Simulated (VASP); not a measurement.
# BaAlSiH (P3m1) in VASP: further runs, part 2 of 2

VASP 6.6.1. The steps go on from the part before.

## Step 5: Single point, PBE

File INCAR:

```
SYSTEM = BaAlSiH
PREC = Accurate
ENCUT = 520
EDIFF = 1E-7
ISMEAR = 0
SIGMA = 0.1
LREAL = .False.
LASPH = .True.
NELM = 100
ALGO = Normal
ISIF = 2
LWAVE = .False.
LCHARG = .False.
GGA = PE
NBANDS = 17
```

File KPOINTS:

```
regular mesh
0
Gamma
  6 6 4
  0 0 0
```

File POSCAR:

```
BaAlSiH
1.0
    4.3342275204      0.0000000000      0.0000000000
   -2.1671137602      3.7535511384      0.0000000000
    0.0000000000      0.0000000000      5.2625520000
Ba Al Si H
1 1 1 1
Direct
    0.5680000000      0.8830000000      0.0024360000
    1.2346666667      1.2163333333      0.4672480000
    0.9013333333      1.5496666667      0.5443070000
    1.2346666667      1.2163333333      0.1369100000
```

Potentials or basis: VASP PAW PBE potentials, release 64 (Ba_sv, Al, Si, H).

Command:

```sh
cat potpaw_PBE.64/Ba_sv/POTCAR potpaw_PBE.64/Al/POTCAR potpaw_PBE.64/Si/POTCAR potpaw_PBE.64/H/POTCAR > POTCAR
mpirun -np 1 vasp_std > vasp.out
```

OUTCAR:

```text
SYSTEM = BaAlSiH
   PREC = Accurate
   ENCUT = 520
   EDIFF = 1E-7
   ISMEAR = 0
   LREAL = .False.
   LASPH = .True.
   NELM = 100
   ISIF = 2
   GGA = PE

 ion  position               nearest neighbor table
   1  0.568  0.883  0.002-   4 2.60   4 2.60   4 2.60   3 3.47   3 3.47   3 3.47   2 3.50   2 3.50
                             2 3.50   2 3.77   2 3.77   2 3.77   3 3.79   3 3.79   3 3.79
   2  0.235  0.216  0.467-   4 1.74   3 2.54   3 2.54   3 2.54   1 3.50   1 3.50   1 3.50   1 3.77
                             1 3.77   1 3.77
   3  0.901  0.550  0.544-   2 2.54   2 2.54   2 2.54   1 3.47   1 3.47   1 3.47   1 3.79   1 3.79
                             1 3.79
   4  0.235  0.216  0.137-   2 1.74   1 2.60   1 2.60   1 2.60

  LATTYP: Found a hexagonal cell.
 ALAT       =     4.3342275204
 C/A-ratio  =     1.2141845289

  Lattice vectors:

 A1 = (   4.3342275204,   0.0000000000,   0.0000000000)
 A2 = (  -2.1671137602,   3.7535511384,   0.0000000000)
 A3 = (   0.0000000000,   0.0000000000,   5.2625520000)

Analysis of symmetry for initial positions (statically):
=====================================================================
 Subroutine PRICEL returns:
 Original cell was already a primitive cell.

 Routine SETGRP: Setting up the symmetry group for a
 hexagonal supercell.

 Subroutine GETGRP returns: Found  6 space group operations
 (whereof  1 operations were pure point group operations)
 out of a pool of 24 trial point group operations.

The static configuration has the point symmetry C_1 .
 The point group associated with its full space group is C_3v.

Analysis of symmetry for dynamics (positions and initial velocities):
=====================================================================
 Subroutine PRICEL returns:
 Original cell was already a primitive cell.

 Routine SETGRP: Setting up the symmetry group for a
 hexagonal supercell.

[... 128 lines left out ...]
     AMIX_MAG =   1.60;   BMIX_MAG =  1.00
  volume/ion in A,a.u.               =      21.40       144.44
  Fermi-wavevector in a.u.,A,eV,Ry     =   0.973454  1.839562 12.893058  0.947613
  Thomas-Fermi vector in A             =   2.103835
   LORBIT       =      0    0 simple, 1 ext, 2 COOP (PROOUT), +10 PAW based schemes
   GGA     = PE    functional components
   LHFCALC =     F    Hartree Fock is set to
   AEXX    =    0.0000 exact exchange contribution
   IVDW    =     0    specifies the selected vdW correction
   LEPSILON=     F    determine dielectric tensor
   LRPA    =     F    only Hartree local field effects (RPA)
 non-spin polarized calculation
 Gauss-broadening in eV      SIGMA  =   0.10
  energy-cutoff  :      520.00
  volume of cell :       85.62
 maximum number of plane-waves:      2320
   NGX = 17   NGY = 17   NGZ = 19

 number of electron      17.9999999 magnetization

 Free energy of the ion-electron system (eV)
  ---------------------------------------------------
  ext. energy  EPLUGINS =         0.00000000
  ---------------------------------------------------
  free energy    TOTEN  =       -16.19336378 eV

  energy without entropy =      -16.19336378  energy(sigma->0) =      -16.19336378

 E-fermi :   4.0185     XC(G=0):  -9.1183

 val. band max:        3.6474051791   @ k =   0.0000   0.0000   0.5000
 cond. band min:       4.4046546480   @ k =   0.5000   0.0000   0.0000
 fundamental gap:      0.7572494689
 Fermi energy:         4.0184870716

 k-point     1 :       0.0000    0.0000    0.0000
  band No.  band energies     occupation
      1     -23.6714      2.00000
      2      -9.0471      2.00000
      3      -8.6884      2.00000
      4      -8.6884      2.00000
      5      -5.0427      2.00000
      6      -0.4055      2.00000
[... 457 lines left out ...]
      4      -8.9801      2.00000
      5      -3.0469      2.00000
      6      -2.1448      2.00000
[... 9 lines left out ...]
     16       8.9264      0.00000
     17       9.5097      0.00000

------------------------ aborting loop because EDIFF is reached ----------------------------------------

  FORCE on cell =-STRESS in cart. coord.  units (eV):
  Direction    XX          YY          ZZ          XY          YZ          ZX
  --------------------------------------------------------------------------------------
  -------------------------------------------------------------------------------------
  Total        0.0167241      0.0167241     -0.1195850     -0.0000000      0.0000000     -0.0000000
  in kB        0.3129700      0.3129700     -2.2378797     -0.0000000      0.0000000     -0.0000000
  external PRESSURE =      -0.5373133 kB  Pullay stress =       0.0000000 kB

 VOLUME and BASIS-vectors are now :
 -----------------------------------------------------------------------------
  energy-cutoff  :      520.00
  volume of cell :       85.62
      direct lattice vectors                 reciprocal lattice vectors
     4.334227520  0.000000000  0.000000000     0.230721621  0.133207190  0.000000000
    -2.167113760  3.753551138  0.000000000     0.000000000  0.266414380  0.000000000
     0.000000000  0.000000000  5.262552000     0.000000000  0.000000000  0.190021875

 POSITION                                       TOTAL-FORCE (eV/Angst)
 -----------------------------------------------------------------------------------
      0.54828      3.31439      0.01282        -0.000000      0.000000      0.017123
      0.54828      0.81202      2.45892        -0.000000     -0.000000      0.005399
      2.71539      2.06320      2.86444         0.000000      0.000000      0.012935
      0.54828      0.81202      0.72050         0.000000     -0.000000     -0.035456
 -----------------------------------------------------------------------------------
    total drift:                                0.000001     -0.000003     -0.000293

  FREE ENERGIE OF THE ION-ELECTRON SYSTEM (eV)
  ---------------------------------------------------
  free  energy   TOTEN  =       -16.1933637808 eV

  energy  without entropy=      -16.1933637800  energy(sigma->0) =      -16.19336378
```

It took 53 s on 1 thread of Intel Xeon Platinum 8375C at 2.90GHz (Ice Lake), shared host; peak memory 0.21 GiB.

What came out:

```
Free energy            : -16.1934 eV
Pressure               : -0.1 GPa
Largest force          : 0.035 eV/Å
Band gap on the k mesh : 0.76 eV, indirect (least direct gap 1.27 eV)
```

Forces on the atoms (eV/Å):
```
Ba   0.000  0.000  0.017
Al   0.000  0.000  0.005
Si   0.000  0.000  0.013
H    0.000  0.000 -0.035
```

Levels at points of the mesh, in eV from the valence-band top:
| k point | band 6 | band 7 | band 8 | band 9 | band 10 | band 11 | band 12 | band 13 |
| --- | --- | --- | --- | --- | --- | --- | --- | --- |
| (0.00, 0.00, 0.00) | -4.05 | -0.76 | -0.45 | -0.45 | 1.36 | 3.19 | 3.19 | 4.15 |
| (0.50, 0.00, 0.00) | -5.74 | -3.03 | -1.11 | -0.52 | 0.76 | 2.38 | 2.98 | 3.51 |
| (0.00, 0.00, 0.50) | -5.10 | -0.11 | -0.11 | 0.00 | 1.80 | 1.89 | 1.89 | 2.64 |
| (0.50, 0.00, 0.50) | -5.17 | -3.21 | -1.57 | -0.75 | 1.64 | 3.35 | 3.95 | 5.33 |

Caveat: spin-orbit coupling is left out, which moves the levels of the heavy elements.

## Step 6: Summary

| level | k mesh | mesh quality | gap on the mesh (eV) | pressure (GPa) | largest force (eV/Å) |
| --- | --- | --- | --- | --- | --- |
| PBE | 6 × 6 × 4 | not flagged | 0.76 | -0.1 | 0.04 |
| r2SCAN | 3 × 3 × 1 | coarse | 1.79 | -1.4 | 0.20 |
| PBE | 3 × 3 × 2, shifted | coarse | 1.21 | -0.1 | 0.12 |

Alike in all rows: task single point; potentials or basis VASP PAW PBE potentials, release 64 (Ba_sv, Al, Si, H); no spin polarisation; cell as given; cutoff (eV) 520; smearing gaussian 0.1 eV.

Caveats: some runs use coarse meshes; spin-orbit coupling is left out, which moves the levels of the heavy elements; the PAW data sets were made with another functional, which shifts forces and pressure a little (some runs); an odd mesh through Γ misses points on the zone boundary, where band edges often lie (some runs).

Total energies depend on the potentials used, so only differences within one code and one set of settings carry meaning.
